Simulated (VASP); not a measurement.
# Ti3Sn (Fm-3m) in VASP: a series of runs, part 3 of 3

VASP 6.6.1. Earlier steps stand in the parts before.

### 6 Single point, PBEsol

File INCAR:

```
SYSTEM = Ti3Sn
PREC     = Accurate       ! precision mode
ENCUT    = 520            ! plane-wave cutoff, eV
EDIFF    = 1E-7           ! SCF threshold, eV
ISMEAR   = -1             ! smearing method
SIGMA    = 0.15           ! smearing width, eV
LREAL    = .False.        ! projectors in reciprocal space
LASPH    = .True.         ! aspherical terms in the spheres
NELM     = 100            ! most SCF steps
ALGO     = Normal         ! electronic algorithm
ISIF     = 2              ! what is computed and relaxed
LWAVE    = .False.        ! write WAVECAR
LCHARG   = .True.         ! write CHGCAR
GGA      = PS             ! functional
LELF     = .True.         ! ELF
LVHAR    = .True.       
NBANDS   = 33             ! bands
```

File KPOINTS:

```
Automatic mesh
0
Gamma
  6 6 6
  0 0 0
```

File POSCAR:

```
Ti3Sn
1.0
    0.0000000000      3.3052000000      3.3052000000
    3.3052000000      0.0000000000      3.3052000000
    3.3052000000      3.3052000000      0.0000000000
Ti Sn
3 1
Direct
    0.7500000000      0.7500000000      0.7500000000
    0.2197446448      0.2802553552      0.2802553552
    0.0000000000      0.0000000000      0.0000000000
    0.5000000000      0.5000000000      0.5000000000
```

Potentials or basis: VASP PAW PBE potentials, release 64 (Ti_sv, Sn_d).

Launch:

```console
> cat potpaw_PBE.64/Ti_sv/POTCAR potpaw_PBE.64/Sn_d/POTCAR > POTCAR
> mpirun -np 1 vasp_std > vasp.out
```

OUTCAR:

```text
SYSTEM = Ti3Sn
   PREC = Accurate
   ENCUT = 520
   EDIFF = 1E-7
   ISMEAR = -1
   LREAL = .False.
   LASPH = .True.
   NELM = 100
   ISIF = 2
   GGA = PS

 ion  position               nearest neighbor table
   1  0.750  0.750  0.750-   3 2.86   4 2.86   4 2.86   4 2.86   4 2.86   3 2.86   3 2.86   3 2.86

   2  0.220  0.280  0.280-   4 2.75   3 2.75   3 2.75   4 2.75   4 2.98   4 2.98
   3  0.000  0.000  0.000-   2 2.75   2 2.75   1 2.86   1 2.86   1 2.86   1 2.86   4 3.31   4 3.31
                             4 3.31   4 3.31   4 3.31   4 3.31
   4  0.500  0.500  0.500-   2 2.75   2 2.75   1 2.86   1 2.86   1 2.86   1 2.86   2 2.98   2 2.98
                             3 3.31   3 3.31   3 3.31   3 3.31   3 3.31   3 3.31

  LATTYP: Found a face centered cubic cell.
 ALAT       =     6.6104000000

  Lattice vectors:

 A1 = (   0.0000000000,   3.3052000000,   3.3052000000)
 A2 = (   3.3052000000,   0.0000000000,   3.3052000000)
 A3 = (   3.3052000000,   3.3052000000,   0.0000000000)

Analysis of symmetry for initial positions (statically):
=====================================================================
 Subroutine PRICEL returns:
 Original cell was already a primitive cell.

 Routine SETGRP: Setting up the symmetry group for a
 face centered cubic supercell.

 Subroutine GETGRP returns: Found  4 space group operations
 (whereof  4 operations were pure point group operations)
 out of a pool of 48 trial point group operations.

The static configuration has the point symmetry C_2v.

Analysis of symmetry for dynamics (positions and initial velocities):
=====================================================================
 Subroutine PRICEL returns:
 Original cell was already a primitive cell.

 Routine SETGRP: Setting up the symmetry group for a
 face centered cubic supercell.

 Subroutine GETGRP returns: Found  4 space group operations
[... 118 lines left out ...]
   NELECT =      50.0000    total number of electrons
   NUPDOWN=      -1.0000    fix difference up-down
   EMIN   =  10.00;   EMAX   =-10.00  energy-range for DOS
   EFERMI =   0.00;   METHOD = LEGACY
   ISMEAR =    -1;   SIGMA  =   0.15  broadening in eV -4-tet -1-fermi 0-gaus
   EFERMI_NEDOS =   21; number of points for ismear=-14 and -15
   IALGO  =     38    algorithm
   IMIX   =      4    mixing-type and parameters
     AMIX     =   0.40;   BMIX     =  1.00
     AMIX_MAG =   1.60;   BMIX_MAG =  1.00
  volume/ion in A,a.u.               =      18.05       121.83
  Fermi-wavevector in a.u.,A,eV,Ry     =   1.448295  2.736881 28.539022  2.097559
  Thomas-Fermi vector in A             =   2.566152
   LORBIT       =      0    0 simple, 1 ext, 2 COOP (PROOUT), +10 PAW based schemes
   GGA     = PS    functional components
   LHFCALC =     F    Hartree Fock is set to
   AEXX    =    0.0000 exact exchange contribution
   IVDW    =     0    specifies the selected vdW correction
   LEPSILON=     F    determine dielectric tensor
   LRPA    =     F    only Hartree local field effects (RPA)
 non-spin polarized calculation
  energy-cutoff  :      520.00
  volume of cell :       72.21
 maximum number of plane-waves:      1964
   NGX = 17   NGY = 17   NGZ = 17

 number of electron      49.9999987 magnetization

 Free energy of the ion-electron system (eV)
  ---------------------------------------------------
  ext. energy  EPLUGINS =         0.00000000
  ---------------------------------------------------
  free energy    TOTEN  =       -30.25400345 eV

  energy without entropy =      -29.80006481  energy(sigma->0) =      -30.02703413

 E-fermi :   9.1553     XC(G=0): -11.7225

 val. band max:        9.1526123268   @ k =   0.0000   0.1667   0.1667
 cond. band min:       9.1600610842   @ k =   0.0000   0.5000   0.3333
 fundamental gap:      0.0074487574
 Fermi energy:         9.1553067865

 k-point     1 :       0.0000    0.0000    0.0000
  band No.  band energies     occupation
      1     -47.3297      2.00000
      2     -47.2818      2.00000
      3     -46.9992      2.00000
      4     -23.7614      2.00000
      5     -23.7420      2.00000
      6     -23.7398      2.00000
[... 853 lines left out ...]
     32      11.7592      0.00000
     33      12.0507      0.00000

 [... further k-points ...]
[... 5 lines left out ...]
  --------------------------------------------------------------------------------------
  -------------------------------------------------------------------------------------
  Total       -2.0573481     -1.6954084     -1.6954084      0.0000000      1.1353895      0.0000000
  in kB      -45.6452011    -37.6150536    -37.6150536      0.0000000     25.1902350      0.0000000
  external PRESSURE =     -40.2917694 kB  Pullay stress =       0.0000000 kB

 VOLUME and BASIS-vectors are now :
 -----------------------------------------------------------------------------
  energy-cutoff  :      520.00
  volume of cell :       72.21
      direct lattice vectors                 reciprocal lattice vectors
     0.000000000  3.305200000  3.305200000    -0.151276776  0.151276776  0.151276776
     3.305200000  0.000000000  3.305200000     0.151276776 -0.151276776  0.151276776
     3.305200000  3.305200000  0.000000000     0.151276776  0.151276776 -0.151276776

 POSITION                                       TOTAL-FORCE (eV/Angst)
 -----------------------------------------------------------------------------------
      4.95780      4.95780      4.95780        -0.076787     -0.000000     -0.000000
      1.85260      1.65260      1.65260        -1.074527      0.000000      0.000000
      0.00000      0.00000      0.00000         0.328075     -0.000000     -0.000000
      3.30520      3.30520      3.30520         0.823238     -0.000000     -0.000000
 -----------------------------------------------------------------------------------
    total drift:                                0.000206      0.000000      0.000000

  FREE ENERGIE OF THE ION-ELECTRON SYSTEM (eV)
  ---------------------------------------------------
  free  energy   TOTEN  =       -30.2540034472 eV

  energy  without entropy=      -29.8000648123  energy(sigma->0) =      -30.02703413
```

OSZICAR:

```text
N       E                     dE             d eps       ncg     rms          rms(c)
DAV:   1     0.594550100521E+03    0.59455E+03   -0.25133E+04  3068   0.213E+03
DAV:   2     0.419288928952E+02   -0.55262E+03   -0.54109E+03  3036   0.571E+02
DAV:   3    -0.253511069935E+02   -0.67280E+02   -0.65172E+02  4180   0.183E+02
DAV:   4    -0.334698306545E+02   -0.81187E+01   -0.79310E+01  4590   0.518E+01
DAV:   5    -0.338247622117E+02   -0.35493E+00   -0.35461E+00  4431   0.104E+01    0.155E+01
DAV:   6    -0.302479748753E+02    0.35768E+01   -0.17745E+01  3861   0.308E+01    0.332E+00
DAV:   7    -0.303253083103E+02   -0.77333E-01   -0.17293E+00  4496   0.110E+01    0.345E+00
DAV:   8    -0.302623815943E+02    0.62927E-01   -0.53626E-01  4209   0.640E+00    0.237E+00
DAV:   9    -0.302803485929E+02   -0.17967E-01   -0.33133E-01  4222   0.541E+00    0.172E+00
DAV:  10    -0.302592305113E+02    0.21118E-01   -0.25559E-01  4153   0.402E+00    0.660E-01
DAV:  11    -0.302532271591E+02    0.60034E-02   -0.50266E-02  4390   0.231E+00    0.246E-01
DAV:  12    -0.302539066388E+02   -0.67948E-03   -0.62830E-03  4124   0.707E-01    0.679E-02
DAV:  13    -0.302540096884E+02   -0.10305E-03   -0.51228E-04  4823   0.183E-01    0.198E-02
DAV:  14    -0.302540037692E+02    0.59191E-05   -0.38104E-05  4484   0.613E-02    0.105E-02
DAV:  15    -0.302540030067E+02    0.76255E-06   -0.92714E-06  4350   0.281E-02    0.248E-03
DAV:  16    -0.302540033992E+02   -0.39252E-06   -0.51181E-07  3688   0.725E-03    0.794E-04
DAV:  17    -0.302540034472E+02   -0.48020E-07   -0.63053E-08  2592   0.271E-03
   1 F= -.30254003E+02 E0= -.30027034E+02  d E =-.453939E+00
```

stdout:

```text
POSCAR found type information on POSCAR TiSn
 POSCAR found :  2 types and       4 ions
 scaLAPACK will be used
 -----------------------------------------------------------------------------
|                                                                             |
|                                                                             |
|     You enforced a specific xc type in the INCAR file but a different       |
|     I HOPE YOU KNOW WHAT YOU ARE DOING!                                     |
|                                                                             |
 -----------------------------------------------------------------------------

 LDA part: xc-table for (Slater+PW92), standard interpolation
 POSCAR, INCAR and KPOINTS ok, starting setup
 FFT: planning ... GRIDC
 FFT: planning ... GRID_SOFT
 FFT: planning ... GRID
 WAVECAR not read
 entering main loop
```

It took 2.8 min on 1 thread of Intel Xeon 6975P-C, shared host; peak memory 0.26 GiB.

What came out:

```yaml
Free_energy: -30.2540 eV
Pressure: -4.0 GPa
Largest_force: 1.075 eV/Å
Band_gap_on_the_k_mesh: none (metal or under the smearing width)
```

Forces on the atoms (eV/Å):
```
Ti  -0.077  0.000  0.000
Ti  -1.075  0.000  0.000
Ti   0.328  0.000  0.000
Sn   0.823  0.000  0.000
```

Levels at points of the mesh, in eV from the Fermi level:
| k point | band 23 | band 24 | band 25 | band 26 | band 27 | band 28 |
| --- | --- | --- | --- | --- | --- | --- |
| (0.00, 0.00, 0.00) | -1.51 | -0.16 | -0.09 | 0.01 | 1.57 | 1.87 |
| (0.50, 0.00, 0.00) | -0.42 | -0.26 | -0.25 | -0.06 | 0.46 | 0.64 |
| (0.00, 0.50, 0.00) | -0.61 | -0.50 | -0.29 | -0.15 | 0.64 | 0.86 |
| (0.50, 0.50, 0.00) | -1.79 | -0.40 | -0.21 | -0.09 | 0.74 | 0.85 |
| (0.00, 0.50, 0.50) | -1.77 | -0.34 | -0.10 | -0.08 | 0.81 | 0.82 |

Caveat: the PAW data sets were made with another functional, which shifts forces and pressure a little.
